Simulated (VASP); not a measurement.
# How SCF solver and speed settings change a VASP run on SiC

Aim: find what the SCF solver and speed settings change for SiC, and what they cost. The series runs use r2SCAN. The SCF solver tried: ALGO = Normal; ALGO = Fast; ALGO = VeryFast; ALGO = All; ALGO = Damped; AMIX = 0.1, BMIX = 0.01; AMIX = 0.8; IMIX = 1, AMIX = 0.2. The speed settings tried: KPAR = 1, NCORE = 1; KPAR = 1, NCORE = 2; KPAR = 1, NCORE = 8; KPAR = 2, NCORE = 1; KPAR = 2, NCORE = 4; KPAR = 8, NCORE = 1; LREAL = Auto; NSIM = 1; NSIM = 8; ALGO = Fast; ISYM = 0; PREC = Normal; LPLANE = .FALSE.. The start is a computed cell from the Materials Project.

Method: r2SCAN; plane waves and PAW (Si, C), in VASP 6.6.1.

Most raw output is cut from this account.

### Step 1. The structure

The structure is hexagonal, space group P6_3mc (No. 186). Conventional cell: a = 3.076 Å, b = 3.076 Å, c = 10.071 Å, α = 90.00°, β = 90.00°, γ = 120.00°. Nearest to Si lie 4 C at 1.88 to 1.89 Å. Nearest to C lie 4 Si at 1.88 to 1.89 Å. Nearest to C lie 4 Si at 1.88 to 1.89 Å. Farther neighbours are not listed.

Structure file:

```cif
data_structure
_symmetry_space_group_name_H-M 'P 1'
_symmetry_Int_Tables_number 1
_cell_length_a 3.0757
_cell_length_b 3.0757
_cell_length_c 10.0706
_cell_angle_alpha 90.000
_cell_angle_beta 90.000
_cell_angle_gamma 120.000
_cell_volume 82.50
loop_
_atom_site_label
_atom_site_type_symbol
_atom_site_fract_x
_atom_site_fract_y
_atom_site_fract_z
_atom_site_occupancy
Si1 Si 0.66667 0.33333 0.93784 1
Si2 Si 0.33333 0.66667 0.43784 1
Si3 Si 0.00000 0.00000 0.68789 1
Si4 Si 0.00000 0.00000 0.18789 1
C5 C 0.66667 0.33333 0.74980 1
C6 C 0.33333 0.66667 0.24980 1
C7 C 0.00000 0.00000 0.50046 1
C8 C 0.00000 0.00000 0.00046 1
```

### Step 2. SCF solver: ALGO = Normal

All solvers should reach one answer; they differ in cycles and robustness. r2SCAN adds the kinetic-energy density, costs more than a GGA and is run with LASPH.

INCAR

```
SYSTEM = SiC
PREC = Accurate
ENCUT = 520
EDIFF = 1E-06
NELM = 100
ISMEAR = -1
SIGMA = 0.05
LREAL = .FALSE.
ALGO = Normal
METAGGA = R2SCAN
LASPH = .TRUE.
NBANDS = 24
LORBIT = 11
LWAVE = .FALSE.
LCHARG = .FALSE.
KPAR = 8
ISIF = 2
```

POSCAR

```
SiC
1.0
    3.0756941497      0.0000000000      0.0000000000
   -1.5378470748      2.6636292679      0.0000000000
    0.0000000000      0.0000000000     10.0706464800
Si C
4 4
Direct
    0.6666666700      0.3333333300      0.9378419800
    0.3333333300      0.6666666700      0.4378419800
    0.0000000000      0.0000000000      0.6878943800
    0.0000000000      0.0000000000      0.1878943800
    0.6666666700      0.3333333300      0.7498025900
    0.3333333300      0.6666666700      0.2498025900
    0.0000000000      0.0000000000      0.5004600500
    0.0000000000      0.0000000000      0.0004600500
```

KPOINTS

```
Automatic mesh
0
Gamma
8 8 3
0 0 0
```

The projector-augmented-wave data sets are Si and C (PBE family, release 64).

Started as:

```console
$ mpirun -np 8 vasp_std
```

Elapsed: 12 s, on 8 MPI ranks of Intel Xeon 6975P-C (Granite Rapids), shared host; peak memory 1.8 GiB; 76 s of CPU time.

The gap is read on the k-mesh alone, so it is an upper bound where the band edges lie off the mesh. The PAW data sets were made with PBE, which is usual practice but a small mismatch for other functionals.

Numbers from this step:

```
SCF cycles                     : 12
electrons                      : 32
bands                          : 24
irreducible k-points           : 20
symmetry operations            : 12
free energy (TOTEN)            : -77.3059 eV
Fermi energy                   : 9.159 eV
pressure                       : 0.2410 GPa
metallic                       : no
valence top at k               : 0, 0, 0
conduction bottom at k         : 0.5, 0, 0
least direct gap at k          : 0.5, 0, 0
gap on the k-mesh              : 2.610 eV
least direct gap on the k-mesh : 3.791 eV
```

The series starts at -9.6632 eV an atom and 0.24 GPa, after 12 cycles in 12 s.

### Step 3. SCF solver: ALGO = Fast

INCAR: that of step 2 with these lines changed.

```diff
@@ -8,3 +8,3 @@
 LREAL = .FALSE.
-ALGO = Normal
+ALGO = Fast
 METAGGA = R2SCAN
```

POSCAR is that of step 2.

KPOINTS is that of step 2.

Started as:

```console
$ mpirun -np 8 vasp_std
```

It took 19 s on 8 MPI ranks; peak memory 1.8 GiB; 2.1 min of CPU time.

Against the first of the series the energy stays within 0.01 meV an atom; the pressure moves by -0.01 GPa, after 17 cycles in 19 s.

### Step 4. SCF solver: ALGO = VeryFast

INCAR: that of step 3 with these lines changed.

```diff
@@ -8,3 +8,3 @@
 LREAL = .FALSE.
-ALGO = Fast
+ALGO = VeryFast
 METAGGA = R2SCAN
```

POSCAR is that of step 3.

KPOINTS is that of step 3.

Started as:

```console
$ mpirun -np 8 vasp_std
```

Elapsed: 24 s, on 8 MPI ranks; peak memory 1.8 GiB.

Against the first of the series the energy stays within 0.01 meV an atom; the pressure moves by -0.03 GPa, after 24 cycles in 24 s.

### Step 5. SCF solver: ALGO = All

INCAR: that of step 4 with these lines changed.

```diff
@@ -8,3 +8,3 @@
 LREAL = .FALSE.
-ALGO = VeryFast
+ALGO = All
 METAGGA = R2SCAN
```

POSCAR is that of step 4.

KPOINTS is that of step 4.

Started as:

```console
$ mpirun -np 8 vasp_std
```

Run time: 18 s. Hardware: 8 MPI ranks; peak memory 1.8 GiB; 2 min of CPU time.

Against the first of the series the energy stays within 0.01 meV an atom; the pressure moves by -0.01 GPa, after 15 cycles in 18 s.

### Step 6. SCF solver: ALGO = Damped

INCAR: that of step 5 with these lines changed.

```diff
@@ -8,3 +8,3 @@
 LREAL = .FALSE.
-ALGO = All
+ALGO = Damped
 METAGGA = R2SCAN
```

POSCAR is that of step 5.

KPOINTS is that of step 5.

Started as:

```console
$ mpirun -np 8 vasp_std
```

Wall time 21 s (8 MPI ranks); peak memory 1.9 GiB; 2.3 min of CPU time.

Against the first of the series the energy stays within 0.01 meV an atom; the pressure moves by -0.01 GPa, after 24 cycles in 21 s.

### Step 7. SCF solver: AMIX = 0.1, BMIX = 0.01

INCAR: that of step 6 with these lines changed.

```diff
@@ -8,3 +8,3 @@
 LREAL = .FALSE.
-ALGO = Damped
+ALGO = Normal
 METAGGA = R2SCAN
@@ -17 +17,3 @@
 ISIF = 2
+AMIX = 0.1
+BMIX = 0.01
```

POSCAR is that of step 6.

KPOINTS is that of step 6.

Started as:

```console
$ mpirun -np 8 vasp_std
```

The job ended after 17 s (8 MPI ranks; peak memory 1.8 GiB).

Against the first of the series the energy stays within 0.01 meV an atom; the pressure moves by -0.01 GPa, after 18 cycles in 17 s.

### Step 8. SCF solver: AMIX = 0.8

INCAR: that of step 7 with these lines changed.

```diff
@@ -17,3 +17,2 @@
 ISIF = 2
-AMIX = 0.1
-BMIX = 0.01
+AMIX = 0.8
```

POSCAR is that of step 7.

KPOINTS is that of step 7.

Started as:

```console
$ mpirun -np 8 vasp_std
```

It took 13 s on 8 MPI ranks; peak memory 1.8 GiB; 86 s of CPU time.

Against the first of the series the energy stays within 0.01 meV an atom; the pressure moves by -0.02 GPa, after 13 cycles in 13 s.

### Step 9. SCF solver: IMIX = 1, AMIX = 0.2

INCAR: that of step 8 with these lines changed.

```diff
@@ -17,2 +17,3 @@
 ISIF = 2
-AMIX = 0.8
+IMIX = 1
+AMIX = 0.2
```

POSCAR is that of step 8.

KPOINTS is that of step 8.

Started as:

```console
$ mpirun -np 8 vasp_std
```

Run time: 32 s. Hardware: 8 MPI ranks; peak memory 1.6 GiB; 3.5 min of CPU time.

Against the first of the series the energy stays within 0.01 meV an atom; the pressure moves by +0.01 GPa, after 35 cycles in 32 s.

### Step 10. The SCF solver series as a table

This step: convergence of r2SCAN results with the solver; plane waves and PAW (VASP 6.6.1).

No new run; the numbers come from the runs before.

Differences are taken from the run with ALGO = Normal. Results of the series, by row:

| setting | status | energy less the reference (meV/atom) | pressure (GPa) | largest force difference (meV/Å) | gap (eV) | SCF cycles | wall time (s) |
| --- | --- | --- | --- | --- | --- | --- | --- |
| ALGO = Normal | converged | 0 | 0.241 | 0 | 2.61 | 12 | 11.8 |
| ALGO = Fast | converged | 9.00e-5 | 0.2277 | 0.154 | 2.61 | 17 | 19 |
| ALGO = VeryFast | converged | 5.00e-6 | 0.2121 | 0.165 | 2.61 | 24 | 24 |
| ALGO = All | converged | 2.63e-5 | 0.234 | 0.145 | 2.61 | 15 | 18.2 |
| ALGO = Damped | converged | 6.25e-5 | 0.2343 | 0.148 | 2.61 | 24 | 21 |
| AMIX = 0.1, BMIX = 0.01 | converged | -5.00e-6 | 0.2335 | 0.257 | 2.61 | 18 | 17.2 |
| AMIX = 0.8 | converged | 1.70e-4 | 0.2236 | 0.12 | 2.61 | 13 | 13.2 |
| IMIX = 1, AMIX = 0.2 | converged | -1.64e-4 | 0.2524 | 0.134 | 2.61 | 35 | 32 |

### Step 11. Speed settings: KPAR = 1, NCORE = 1

This step: r2SCAN; plane waves and PAW (Si, C) (VASP 6.6.1).

KPAR splits the ranks over k-points and NCORE shares a band among ranks; these and NSIM or LPLANE change the time, not the physics, while LREAL, PREC, ALGO and ISYM can move both.

INCAR: that of step 9 with these lines changed.

```diff
@@ -15,5 +15,4 @@
 LCHARG = .FALSE.
-KPAR = 8
+KPAR = 1
+NCORE = 1
 ISIF = 2
-IMIX = 1
-AMIX = 0.2
```

POSCAR is that of step 9.

KPOINTS is that of step 9.

Started as:

```console
$ mpirun -np 8 vasp_std
```

Elapsed: 8.6 s, on 8 MPI ranks; peak memory 1.1 GiB; 55 s of CPU time.

This step gave:

| Property | Result |
| --- | --- |
| SCF cycles | 12 |
| Fermi energy | 9.159 eV |
| pressure | 0.2410 GPa |
| least direct gap on the k-mesh | 3.791 eV |

The series starts at -9.6632 eV an atom and 0.24 GPa, after 12 cycles in 8.6 s.

### Step 12. Speed settings: KPAR = 1, NCORE = 2

INCAR: that of step 11 with these lines changed.

```diff
@@ -16,3 +16,3 @@
 KPAR = 1
-NCORE = 1
+NCORE = 2
 ISIF = 2
```

POSCAR is that of step 11.

KPOINTS is that of step 11.

Started as:

```console
$ mpirun -np 8 vasp_std
```

The job ended after 9 s (8 MPI ranks; peak memory 1 GiB).

Against the first of the series the energy stays within 0.01 meV an atom and the pressure within 0.01 GPa, after 12 cycles in 9 s.

### Step 13. Speed settings: KPAR = 1, NCORE = 8

INCAR: that of step 12 with these lines changed.

```diff
@@ -16,3 +16,3 @@
 KPAR = 1
-NCORE = 2
+NCORE = 8
 ISIF = 2
```

POSCAR is that of step 12.

KPOINTS is that of step 12.

Started as:

```console
$ mpirun -np 8 vasp_std
```

Elapsed: 11 s, on 8 MPI ranks; peak memory 0.92 GiB; 71 s of CPU time.

Against the first of the series the energy stays within 0.01 meV an atom and the pressure within 0.01 GPa, after 12 cycles in 11 s.

### Step 14. Speed settings: KPAR = 2, NCORE = 1

INCAR: that of step 13 with these lines changed.

```diff
@@ -15,4 +15,4 @@
 LCHARG = .FALSE.
-KPAR = 1
-NCORE = 8
+KPAR = 2
+NCORE = 1
 ISIF = 2
```

POSCAR is that of step 13.

KPOINTS is that of step 13.

Started as:

```console
$ mpirun -np 8 vasp_std
```

Run time: 8.8 s. Hardware: 8 MPI ranks; peak memory 1.2 GiB; 56 s of CPU time.

Against the first of the series the energy stays within 0.01 meV an atom and the pressure within 0.01 GPa, after 12 cycles in 8.8 s.

### Step 15. Speed settings: KPAR = 2, NCORE = 4

INCAR: that of step 14 with these lines changed.

```diff
@@ -16,3 +16,3 @@
 KPAR = 2
-NCORE = 1
+NCORE = 4
 ISIF = 2
```

POSCAR is that of step 14.

KPOINTS is that of step 14.

Started as:

```console
$ mpirun -np 8 vasp_std
```

Elapsed: 9.4 s, on 8 MPI ranks; peak memory 1.2 GiB.

Against the first of the series the energy stays within 0.01 meV an atom and the pressure within 0.01 GPa, after 12 cycles in 9.4 s.

### Step 16. Speed settings: KPAR = 8, NCORE = 1

INCAR: that of step 15 with these lines changed.

```diff
@@ -15,4 +15,4 @@
 LCHARG = .FALSE.
-KPAR = 2
-NCORE = 4
+KPAR = 8
+NCORE = 1
 ISIF = 2
```

POSCAR is that of step 15.

KPOINTS is that of step 15.

Started as:

```console
$ mpirun -np 8 vasp_std
```

Elapsed: 12 s, on 8 MPI ranks; peak memory 1.8 GiB; 77 s of CPU time.

Against the first of the series the energy stays within 0.01 meV an atom and the pressure within 0.01 GPa, after 12 cycles in 12 s.

### Step 17. Speed settings: LREAL = Auto

INCAR: that of step 16 with these lines changed.

```diff
@@ -7,3 +7,3 @@
 SIGMA = 0.05
-LREAL = .FALSE.
+LREAL = Auto
 ALGO = Normal
@@ -16,3 +16,2 @@
 KPAR = 8
-NCORE = 1
 ISIF = 2
```

POSCAR is that of step 16.

KPOINTS is that of step 16.

Started as:

```console
$ mpirun -np 8 vasp_std
```

It took 13 s on 8 MPI ranks; peak memory 1.8 GiB; 83 s of CPU time.

Against the first of the series the energy moves by -0.54 meV an atom and the pressure by +0.04 GPa, after 12 cycles in 13 s.

### Step 18. Speed settings: NSIM = 1

INCAR: that of step 17 with these lines changed.

```diff
@@ -7,3 +7,3 @@
 SIGMA = 0.05
-LREAL = Auto
+LREAL = .FALSE.
 ALGO = Normal
@@ -17 +17,2 @@
 ISIF = 2
+NSIM = 1
```

POSCAR is that of step 17.

KPOINTS is that of step 17.

Started as:

```console
$ mpirun -np 8 vasp_std
```

Wall time 12 s (8 MPI ranks); peak memory 1.7 GiB.

Against the first of the series the energy stays within 0.01 meV an atom and the pressure within 0.01 GPa, after 12 cycles in 12 s.

### Step 19. Speed settings: NSIM = 8

INCAR: that of step 18 with these lines changed.

```diff
@@ -17,2 +17,2 @@
 ISIF = 2
-NSIM = 1
+NSIM = 8
```

POSCAR is that of step 18.

KPOINTS is that of step 18.

Started as:

```console
$ mpirun -np 8 vasp_std
```

It took 12 s on 8 MPI ranks; peak memory 1.9 GiB.

Against the first of the series the energy stays within 0.01 meV an atom and the pressure within 0.01 GPa, after 12 cycles in 12 s.

### Step 20. Speed settings: ALGO = Fast

INCAR: that of step 19 with these lines changed.

```diff
@@ -8,3 +8,3 @@
 LREAL = .FALSE.
-ALGO = Normal
+ALGO = Fast
 METAGGA = R2SCAN
@@ -17,2 +17 @@
 ISIF = 2
-NSIM = 8
```

POSCAR is that of step 19.

KPOINTS is that of step 19.

Started as:

```console
$ mpirun -np 8 vasp_std
```

Wall time 19 s (8 MPI ranks); peak memory 1.8 GiB; 2.1 min of CPU time.

Against the first of the series the energy stays within 0.01 meV an atom; the pressure moves by -0.01 GPa, after 17 cycles in 19 s.

### Step 21. Speed settings: ISYM = 0

INCAR: that of step 20 with these lines changed.

```diff
@@ -8,3 +8,3 @@
 LREAL = .FALSE.
-ALGO = Fast
+ALGO = Normal
 METAGGA = R2SCAN
@@ -17 +17,2 @@
 ISIF = 2
+ISYM = 0
```

POSCAR is that of step 20.

KPOINTS is that of step 20.

Started as:

```console
$ mpirun -np 8 vasp_std
```

Run time: 35 s. Hardware: 8 MPI ranks; peak memory 2.5 GiB; 3.9 min of CPU time.

Against the first of the series the energy stays within 0.01 meV an atom and the pressure within 0.01 GPa, after 12 cycles in 35 s.

### Step 22. Speed settings: PREC = Normal

INCAR: that of step 21 with these lines changed.

```diff
@@ -1,3 +1,3 @@
 SYSTEM = SiC
-PREC = Accurate
+PREC = Normal
 ENCUT = 520
@@ -17,2 +17 @@
 ISIF = 2
-ISYM = 0
```

POSCAR is that of step 21.

KPOINTS is that of step 21.

Started as:

```console
$ mpirun -np 8 vasp_std
```

It took 7.4 s on 8 MPI ranks; peak memory 1.3 GiB.

Against the first of the series the energy moves by +0.02 meV an atom while the pressure stays within 0.01 GPa, after 12 cycles in 7.4 s.

### Step 23. Speed settings: LPLANE off

INCAR: that of step 22 with these lines changed.

```diff
@@ -1,3 +1,3 @@
 SYSTEM = SiC
-PREC = Normal
+PREC = Accurate
 ENCUT = 520
@@ -17 +17,2 @@
 ISIF = 2
+LPLANE = .FALSE.
```

POSCAR is that of step 22.

KPOINTS is that of step 22.

Started as:

```console
$ mpirun -np 8 vasp_std
```

Run time: 12 s. Hardware: 8 MPI ranks; peak memory 1.8 GiB.

Against the first of the series the energy stays within 0.01 meV an atom and the pressure within 0.01 GPa, after 12 cycles in 12 s.

### Step 24. The speed settings series as a table

This step: convergence of r2SCAN results with the speed; plane waves and PAW (VASP 6.6.1).

Derived from the runs above.

Differences are taken from the run with PREC = Normal. Results of the series, by row:

| setting | status | energy less the reference (meV/atom) | pressure (GPa) | largest force difference (meV/Å) | gap (eV) | SCF cycles | wall time (s) |
| --- | --- | --- | --- | --- | --- | --- | --- |
| KPAR = 1, NCORE = 1 | converged | -0.01828 | 0.241 | 1.098 | 2.61 | 12 | 8.6 |
| KPAR = 1, NCORE = 2 | converged | -0.01828 | 0.241 | 1.098 | 2.61 | 12 | 9 |
| KPAR = 1, NCORE = 8 | converged | -0.01828 | 0.241 | 1.098 | 2.61 | 12 | 11 |
| KPAR = 2, NCORE = 1 | converged | -0.01828 | 0.241 | 1.098 | 2.61 | 12 | 8.8 |
| KPAR = 2, NCORE = 4 | converged | -0.01828 | 0.241 | 1.098 | 2.61 | 12 | 9.4 |
| KPAR = 8, NCORE = 1 | converged | -0.01828 | 0.241 | 1.098 | 2.61 | 12 | 12 |
| LREAL = Auto | converged | -0.5604 | 0.2845 | 5.477 | 2.61 | 12 | 12.8 |
| NSIM = 1 | converged | -0.01831 | 0.2416 | 1.099 | 2.61 | 12 | 11.6 |
| NSIM = 8 | converged | -0.01826 | 0.2384 | 1.162 | 2.61 | 12 | 12 |
| ALGO = Fast | converged | -0.01819 | 0.2277 | 1.08 | 2.61 | 17 | 19.2 |
| ISYM = 0 | converged | -0.01829 | 0.2414 | 1.118 | 2.61 | 12 | 35 |
| PREC = Normal | converged | 0 | 0.2391 | 0 | 2.61 | 12 | 7.4 |
| LPLANE = .FALSE. | converged | -0.01828 | 0.241 | 1.098 | 2.61 | 12 | 11.8 |

### Step 25. Results

```
fewest SCF cycles                              : ALGO = Normal (12)
most SCF cycles among converged runs           : IMIX = 1, AMIX = 0.2 (35)
spread of the pressure over the SCF solver     : 0.0403 GPa
spread of the energy over the SCF solver       : 3.3e-4 meV/atom
fastest of the speed settings                  : PREC = Normal (7.4 s)
slowest of the speed settings                  : ISYM = 0 (35 s)
spread of the pressure over the speed settings : 0.0567 GPa
spread of the energy over the speed settings   : 0.560 meV/atom
```

**Reading.** All SCF solvers that converged agree within 0.05 meV an atom. No setting beats the 12 s of ALGO = Normal by a fifth or more; the slowest converged run is IMIX = 1, AMIX = 0.2, at 32 s. On a shared host such times are rough. Among the speed settings, LREAL = Auto moves the energy most against PREC = Normal (-0.6 meV an atom, 5.5 meV/Å in forces), and LREAL = Auto the pressure (+0.05 GPa). No setting beats the 7.4 s of PREC = Normal by a fifth or more; the slowest converged run is ISYM = 0, at 35 s. On a shared host such times are rough.

[Lines on the potential files, build, host, timing and source positions are cut from VASP's logs without a mark.]

[Logs are printed without paths, hosts, clocks, repeated set-up lines and the standing remarks that a program may print on its own settings, such as how far it seeks lower states.]

[Hosts, paths, dates, database ids (printed as entryN), source tags and the programs' standing remarks are cut or masked in the printed files.]

[A measured line is paired with the nearest computed mode of its activity, which favours agreement.]

[In band tables of VASP the shares of atoms and orbitals are scaled to a sum of 1 inside the atoms' spheres.]
